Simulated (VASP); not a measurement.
# ScPd (Pm-3m) in VASP: further runs

One crystal, ScPd, is run at these levels: PBEsol; tasks: single point, relaxation of cell and atoms.

All numbers are computed with VASP 6.6.1; they aren't measurements. Logs are shortened: lines on timing, memory, paths and dates and some standing lists are left out, and cuts for length are marked.

**1. The crystal as given**

The structure is cubic, space group Pm-3m (No. 221). The conventional cell has a = 3.268 Å, b = 3.268 Å, c = 3.268 Å, α = 90.00°, β = 90.00°, γ = 90.00°. Around Sc (site symmetry m-3m) lie 8 Pd at 2.83 Å. Around Pd (site symmetry m-3m) lie 8 Sc at 2.83 Å.

**2. Single point, PBEsol**

Input file INCAR:

```
SYSTEM = ScPd
PREC = Accurate
ENCUT = 520
EDIFF = 1E-7
ISMEAR = 0
SIGMA = 0.1
LREAL = .False.
LASPH = .True.
NELM = 100
ALGO = Normal
ISIF = 2
LWAVE = .False.
LCHARG = .False.
GGA = PS
NBANDS = 18
```

Input file KPOINTS:

```
regular mesh
0
Gamma
  12 12 12
  0 0 0
```

Input file POSCAR:

```
ScPd
1.0
    3.2678601076      0.0000000000      0.0000000000
    0.0000000000      3.2678601076      0.0000000000
    0.0000000000      0.0000000000      3.2678601076
Sc Pd
1 1
Direct
    0.5000000000      0.5000000000      0.5000000000
    0.0000000000      0.0000000000      0.0000000000
```

Potentials or basis: VASP PAW PBE potentials, release 64 (Sc_sv, Pd).

Launch:

```bash
cat potpaw_PBE.64/Sc_sv/POTCAR potpaw_PBE.64/Pd/POTCAR > POTCAR
mpirun -np 1 vasp_std > vasp.out
```

OUTCAR:

```text
SYSTEM = ScPd
   PREC = Accurate
   ENCUT = 520
   EDIFF = 1E-7
   ISMEAR = 0
   LREAL = .False.
   LASPH = .True.
   NELM = 100
   ISIF = 2
   GGA = PS

 ion  position               nearest neighbor table
   1  0.500  0.500  0.500-   2 2.83   2 2.83   2 2.83   2 2.83   2 2.83   2 2.83   2 2.83   2 2.83

   2  0.000  0.000  0.000-   1 2.83   1 2.83   1 2.83   1 2.83   1 2.83   1 2.83   1 2.83   1 2.83

  LATTYP: Found a simple cubic cell.
 ALAT       =     3.2678601076

  Lattice vectors:

 A1 = (   3.2678601076,   0.0000000000,   0.0000000000)
 A2 = (   0.0000000000,   3.2678601076,   0.0000000000)
 A3 = (   0.0000000000,   0.0000000000,   3.2678601076)

Analysis of symmetry for initial positions (statically):
=====================================================================
 Subroutine PRICEL returns:
 Original cell was already a primitive cell.

 Routine SETGRP: Setting up the symmetry group for a
 simple cubic supercell.

 Subroutine GETGRP returns: Found 48 space group operations
 (whereof 48 operations were pure point group operations)
 out of a pool of 48 trial point group operations.

The static configuration has the point symmetry O_h .

Analysis of symmetry for dynamics (positions and initial velocities):
=====================================================================
 Subroutine PRICEL returns:
 Original cell was already a primitive cell.

 Routine SETGRP: Setting up the symmetry group for a
 simple cubic supercell.

 Subroutine GETGRP returns: Found 48 space group operations
 (whereof 48 operations were pure point group operations)
 out of a pool of 48 trial point group operations.

The dynamic configuration has the point symmetry O_h .

 Subroutine INISYM returns: Found 48 space group operations
 (whereof 48 operations are pure point group operations),
 and found     1 'primitive' translations

----------------------------------------------------------------------------------------

                                     Primitive cell

  volume of cell :      34.8972

  direct lattice vectors                    reciprocal lattice vectors
     3.267860108  0.000000000  0.000000000     0.306010651  0.000000000  0.000000000
     0.000000000  3.267860108  0.000000000     0.000000000  0.306010651  0.000000000
     0.000000000  0.000000000  3.267860108     0.000000000  0.000000000  0.306010651

  length of vectors
     3.267860108  3.267860108  3.267860108     0.306010651  0.306010651  0.306010651

  position of ions in fractional coordinates (direct lattice)
     0.500000000  0.500000000  0.500000000
     0.000000000  0.000000000  0.000000000

  ion indices of the primitive-cell ions
   primitive index   ion index
                 1           1
                 2           2

----------------------------------------------------------------------------------------

 KPOINTS: regular mesh

Automatic generation of k-mesh.
 Grid dimensions read from file:
 generate k-points for:   12   12   12

 Generating k-lattice:

  Cartesian coordinates                     Fractional coordinates (reciprocal lattice)
     0.025500888  0.000000000  0.000000000     0.083333333  0.000000000  0.000000000
     0.000000000  0.025500888  0.000000000     0.000000000  0.083333333  0.000000000
     0.000000000  0.000000000  0.025500888     0.000000000  0.000000000  0.083333333

  Length of vectors
     0.025500888  0.025500888  0.025500888

  Shift w.r.t. Gamma in fractional coordinates (k-lattice)
     0.000000000  0.000000000  0.000000000

 Subroutine IBZKPT returns following result:
 ===========================================

 Found     84 irreducible k-points:

 Following reciprocal coordinates:
            Coordinates               Weight
  0.000000  0.000000  0.000000      1.000000
  0.083333  0.000000  0.000000      6.000000
  0.166667  0.000000  0.000000      6.000000
  0.250000  0.000000  0.000000      6.000000
  0.333333  0.000000  0.000000      6.000000
  0.416667  0.000000  0.000000      6.000000
[... 16 lines left out ...]
  0.333333  0.333333  0.000000     12.000000
  0.416667  0.333333  0.000000     24.000000
 [... further k-points ...]
   k-points           NKPTS =     84   k-points in BZ     NKDIM =     84   number of bands    NBANDS=     18
   number of dos      NEDOS =    301   number of ions     NIONS =      2
   total plane-waves  NPLWV =  13824
   dimension x,y,z NGX =    24 NGY =   24 NGZ =   24
   dimension x,y,z NGXF=    48 NGYF=   48 NGZF=   48
   ions per type =               1   1
   NGX,Y,Z   is equivalent  to a cutoff of  12.21, 12.21, 12.21 a.u.
   NGXF,Y,Z  is equivalent  to a cutoff of  24.42, 24.42, 24.42 a.u.
 SYSTEM =  ScPd
   PREC   = accura    normal or accurate (medium, high low for compatibility)
   ISTART =      0    job   : 0-new  1-cont  2-samecut
   ICHARG =      2    charge: 1-file 2-atom 10-const
   ISPIN  =      1    spin polarized calculation?
   LNONCOLLINEAR =      F non collinear calculations
   LSORBIT =      F    spin-orbit coupling
   LASPH  =      T    aspherical Exc in radial PAW
   ENCUT  =  520.0 eV  38.22 Ry    6.18 a.u.   6.08  6.08  6.08*2*pi/ulx,y,z
   NELM   =    100;   NELMIN=  2; NELMDL= -5     # of ELM steps
   EDIFF  = 0.1E-06   stopping-criterion for ELM
   LREAL  =      F    real-space projection
   EDIFFG = 0.1E-05   stopping-criterion for IOM
   NSW    =      0    number of steps for IOM
   IBRION =     -1    ionic relax: 0-MD 1-quasi-New 2-CG
   NFREE  =      0    steps in history (QN), initial steepest desc. (CG)
   ISIF   =      2    stress and relaxation
   ISYM   =      2    0-nonsym 1-usesym 2-fastsym
   POTIM  = 0.5000    time-step for ionic-motion
   TEBEG  =    0.0;   TEEND  =   0.0 temperature during run
   PSTRESS=    0.0 pullay stress
   NELECT =      21.0000    total number of electrons
   NUPDOWN=      -1.0000    fix difference up-down
   EMIN   =  10.00;   EMAX   =-10.00  energy-range for DOS
   EFERMI =   0.00;   METHOD = LEGACY
   ISMEAR =     0;   SIGMA  =   0.10  broadening in eV -4-tet -1-fermi 0-gaus
   EFERMI_NEDOS =   21; number of points for ismear=-14 and -15
   IALGO  =     38    algorithm
   IMIX   =      4    mixing-type and parameters
     AMIX     =   0.40;   BMIX     =  1.00
     AMIX_MAG =   1.60;   BMIX_MAG =  1.00
  volume/ion in A,a.u.               =      17.45       117.75
  Fermi-wavevector in a.u.,A,eV,Ry     =   1.382137  2.611860 25.991251  1.910303
  Thomas-Fermi vector in A             =   2.506856
   LORBIT       =      0    0 simple, 1 ext, 2 COOP (PROOUT), +10 PAW based schemes
   GGA     = PS    functional components
   LHFCALC =     F    Hartree Fock is set to
   AEXX    =    0.0000 exact exchange contribution
   IVDW    =     0    specifies the selected vdW correction
   LEPSILON=     F    determine dielectric tensor
   LRPA    =     F    only Hartree local field effects (RPA)
 non-spin polarized calculation
 Gauss-broadening in eV      SIGMA  =   0.10
  energy-cutoff  :      520.00
  volume of cell :       34.90
 maximum number of plane-waves:       968
   NGX = 13   NGY = 13   NGZ = 13

 number of electron      21.0000002 magnetization

 Free energy of the ion-electron system (eV)
  ---------------------------------------------------
  ext. energy  EPLUGINS =         0.00000000
  ---------------------------------------------------
  free energy    TOTEN  =       -14.34879825 eV

  energy without entropy =      -14.34183374  energy(sigma->0) =      -14.34531600

 E-fermi :   7.4487     XC(G=0): -11.9376

 val. band max:        7.4468406493   @ k =   0.5000   0.0000   0.0000
 cond. band min:       7.4572623660   @ k =   0.5000   0.4167   0.2500
 fundamental gap:      0.0104217167
 Fermi energy:         7.4486893662

 k-point     1 :       0.0000    0.0000    0.0000
  band No.  band energies     occupation
      1     -42.1516      2.00000
      2     -20.7664      2.00000
      3     -20.7664      2.00000
      4     -20.7664      2.00000
      5       0.5851      2.00000
      6       2.6700      2.00000
[... 10 lines left out ...]
     17      15.1168      0.00000
     18      15.1168      0.00000

 k-point     2 :       0.0833    0.0000    0.0000
  band No.  band energies     occupation
      1     -42.1501      2.00000
      2     -20.7824      2.00000
      3     -20.7655      2.00000
      4     -20.7655      2.00000
      5       0.7071      2.00000
      6       2.7109      2.00000
[... 10 lines left out ...]
     17      15.4718      0.00000
     18      15.4718      0.00000

 k-point     3 :       0.1667    0.0000    0.0000
  band No.  band energies     occupation
      1     -42.1461      2.00000
      2     -20.8261      2.00000
      3     -20.7629      2.00000
      4     -20.7629      2.00000
      5       1.0613      2.00000
      6       2.8275      2.00000
[... 10 lines left out ...]
     17      16.3754      0.00000
     18      16.3754      0.00000

 k-point     4 :       0.2500    0.0000    0.0000
  band No.  band energies     occupation
      1     -42.1405      2.00000
      2     -20.8851      2.00000
      3     -20.7594      2.00000
      4     -20.7594      2.00000
      5       1.6058      2.00000
      6       3.0002      2.00000
[... 375 lines left out ...]
      4     -20.7407      2.00000
      5       2.9439      2.00000
      6       3.0745      2.00000
[... 10 lines left out ...]
     17      17.0004      0.00000
     18      17.8613      0.00000

 k-point    23 :       0.3333    0.3333    0.0000
  band No.  band energies     occupation
      1     -42.1201      2.00000
      2     -20.9229      2.00000
      3     -20.9130      2.00000
      4     -20.7401      2.00000
      5       2.6940      2.00000
      6       3.0642      2.00000
[... 10 lines left out ...]
     17      15.2595      0.00000
     18      18.4389      0.00000

 k-point    24 :       0.4167    0.3333    0.0000
  band No.  band energies     occupation
      1     -42.1164      2.00000
      2     -20.9570      2.00000
      3     -20.9115      2.00000
      4     -20.7362      2.00000
      5       2.7477      2.00000
      6       2.9286      2.00000
[... 10 lines left out ...]
     17      15.5699      0.00000
     18      17.3632      0.00000

 [... further k-points ...]
[... 5 lines left out ...]
  --------------------------------------------------------------------------------------
  -------------------------------------------------------------------------------------
  Total        0.0372805      0.0372805      0.0372805      0.0000000      0.0000000      0.0000000
  in kB        1.7115977      1.7115977      1.7115977      0.0000000      0.0000000      0.0000000
  external PRESSURE =       1.7115977 kB  Pullay stress =       0.0000000 kB

 VOLUME and BASIS-vectors are now :
 -----------------------------------------------------------------------------
  energy-cutoff  :      520.00
  volume of cell :       34.90
      direct lattice vectors                 reciprocal lattice vectors
     3.267860108  0.000000000  0.000000000     0.306010651  0.000000000  0.000000000
     0.000000000  3.267860108  0.000000000     0.000000000  0.306010651  0.000000000
     0.000000000  0.000000000  3.267860108     0.000000000  0.000000000  0.306010651

 POSITION                                       TOTAL-FORCE (eV/Angst)
 -----------------------------------------------------------------------------------
      1.63393      1.63393      1.63393         0.000000      0.000000      0.000000
      0.00000      0.00000      0.00000         0.000000      0.000000      0.000000
 -----------------------------------------------------------------------------------
    total drift:                                0.000000      0.000000     -0.000000

  FREE ENERGIE OF THE ION-ELECTRON SYSTEM (eV)
  ---------------------------------------------------
  free  energy   TOTEN  =       -14.3487982519 eV

  energy  without entropy=      -14.3418337447  energy(sigma->0) =      -14.34531600
```

Run time: 20 s. Hardware: 1 thread of Intel Xeon Platinum 8375C at 2.90GHz (Ice Lake), shared host; peak memory 0.17 GiB.

What came out:

```yaml
Free_energy: -14.3488 eV
Pressure: 0.2 GPa
Band_gap_on_the_k_mesh: none (metal or under the smearing width)
```

Levels at points of the mesh, in eV from the Fermi level:
```tsv
k point	band 8	band 9	band 10	band 11	band 12	band 13
(0.00, 0.00, 0.00)	-2.89	-2.89	-2.89	1.18	1.18	3.33
(0.50, 0.00, 0.00)	-3.18	-3.07	-2.60	-0.70	0.00	1.34
(0.50, 0.50, 0.00)	-3.69	-1.99	-0.56	0.63	0.63	1.68
(0.50, 0.50, 0.50)	-1.95	-1.95	-1.17	-1.17	-1.17	3.73
```

Caveat: the PAW data sets were made with another functional, which shifts forces and pressure a little.

**3. Relaxation of cell and atoms, PBEsol**

This run uses another cell than the first one, of 17.69 Å³/atom, 1.014 times its volume.

Input file INCAR:

```
PREC = Accurate
ENCUT = 600
EDIFF = 1E-6
ISMEAR = 0
SIGMA = 0.1
LREAL = False
LASPH = True
NELM = 100
ALGO = Fast
ISIF = 3
LWAVE = False
LCHARG = False
GGA = PS
IBRION = 2
NSW = 100
EDIFFG = -0.005
```

Input file KPOINTS:

```
regular mesh
0
Gamma
  12 12 12
```

Input file POSCAR:

```
ScPd
1.0
    3.2830000000      0.0000000000      0.0000000000
    0.0000000000      3.2830000000      0.0000000000
    0.0000000000      0.0000000000      3.2830000000
Sc Pd
1 1
Direct
    0.5000000000      0.5000000000      0.5000000000
    0.0000000000      0.0000000000      0.0000000000
```

Potentials or basis: VASP PAW PBE potentials, release 64 (Sc_sv, Pd).

Launch:

```bash
cat potpaw_PBE.64/Sc_sv/POTCAR potpaw_PBE.64/Pd/POTCAR > POTCAR
mpirun -np 1 vasp_std > vasp.out
```

Run time: 1.7 min. Hardware: 1 thread of Intel Xeon Platinum 8375C at 2.90GHz (Ice Lake), shared host; peak memory 0.2 GiB.

Results (log left out):

- Free energy: -14.3496 eV
- Relaxed volume: 17.48 Å³/atom
- Relaxed cell: a = 3.270 Å, b = 3.270 Å, c = 3.270 Å, α = 90.00°, β = 90.00°, γ = 90.00°
- Space group after relaxing (to 0.05 Å): Pm-3m (No. 221)
- Energy gained by relaxing: 1.0 meV/atom
- Ionic steps: 3
- Pressure after relaxing: 0.0 GPa
- Band gap on the k mesh: none (metal or under the smearing width)

Step by step:
```csv
step,energy change (eV),largest force (eV/Å),pressure (GPa),volume (Å³)
1,0.0000,0.0000,-1.55,35.38
2,0.0001,0.0000,1.58,34.52
3,-0.0021,0.0000,-0.01,34.96
```

Final structure:
```yaml
crystal:
  lattice:
    - [3.26969, 0.00000, 0.00000]
    - [0.00000, 3.26969, 0.00000]
    - [0.00000, 0.00000, 3.26969]
  atoms:
    - { symbol: Sc, position: [0.50000, 0.50000, 0.50000] }
    - { symbol: Pd, position: [0.00000, 0.00000, 0.00000] }
```

Levels at points of the mesh, in eV from the Fermi level:
| k point | band 6 | band 7 | band 8 | band 9 | band 10 | band 11 | band 12 | band 13 | band 14 |
| --- | --- | --- | --- | --- | --- | --- | --- | --- | --- |
| (0.00, 0.00, 0.00) | -4.77 | -4.77 | -2.89 | -2.89 | -2.89 | 1.18 | 1.18 | 3.32 | 3.32 |
| (0.50, 0.00, 0.00) | -4.03 | -3.17 | -3.17 | -3.07 | -2.60 | -0.70 | 0.00 | 1.34 | 1.34 |
| (0.50, 0.50, 0.00) | -4.70 | -3.69 | -3.69 | -1.99 | -0.56 | 0.63 | 0.63 | 1.67 | 3.16 |
| (0.50, 0.50, 0.50) | -4.03 | -4.03 | -1.95 | -1.95 | -1.16 | -1.16 | -1.16 | 3.72 | 3.73 |

Caveat: the PAW data sets were made with another functional, which shifts forces and pressure a little.
